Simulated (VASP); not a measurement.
Runs of VASP 6.6.1 on PmSe. Symmetry: Fm-3m, No. 225, cubic system. Conventional cell: a = 5.921 Å, b = 5.921 Å, c = 5.921 Å, α = 90.00°, β = 90.00°, γ = 90.00°. Pm (site symmetry m-3m) has 6 Se at 2.96 Å as nearest neighbours. Se (site symmetry m-3m) is surrounded by 6 Pm at 2.96 Å. The cell comes from a database or a generator and needn't be the stable form of this composition.

```csv
task,level,cell,cutoff (eV),smearing,gap on the mesh (eV),pressure (GPa),moment (μB),relaxed volume (Å³/atom)
relaxation of cell and atoms,r2SCAN,relaxed,600,gaussian 0.05 eV,none,0.0,4.87,27.65
relaxation of cell and atoms,r2SCAN+D3(BJ),relaxed,600,gaussian 0.05 eV,none,0.0,4.85,(b)
single point,r2SCAN,as given,520,fermi-dirac 0.05 eV,none,(a),4.78,-
relaxation of cell and atoms,LAK,relaxed,600,gaussian 0.05 eV,none,0.0,4.89,(c)
```

Alike in all rows: potentials or basis VASP PAW PBE potentials, release 64 (Pm, Se); spin collinear, ferromagnetic start; k mesh 8 × 8 × 8.

Problem. Estimate the missing entries.

Solution. (a) 3.9; (b) 27.07; (c) 29.13.

Caveats: the magnetic or orbital state may not be the lowest; the PAW data sets were made with another functional, which shifts forces and pressure a little; spin-orbit coupling is left out, which moves the levels of the heavy elements; without U or exact exchange the f levels are misplaced, which can close gaps and shift moments and volumes; pairwise dispersion overbinds metals, which lowers pressure and volume (some runs).

A k mesh can miss the band edges, and the runs leave out spin-orbit coupling on Pm, Se.

A gap of «none» marks a metal or a gap under the smearing width.

Wall time of the runs with 2 atoms in the input: r2SCAN single point, 2.7 min; r2SCAN+D3(BJ) cell relaxation, 7.8 min; r2SCAN cell relaxation, 9.1 min; LAK cell relaxation, 17 min. They ran on one MPI rank of Intel Xeon Platinum 8559C (Emerald Rapids). Launch command: `mpirun -np 1 vasp_std > vasp.out`. This isn't a like-for-like benchmark. The hosts were shared with other jobs.
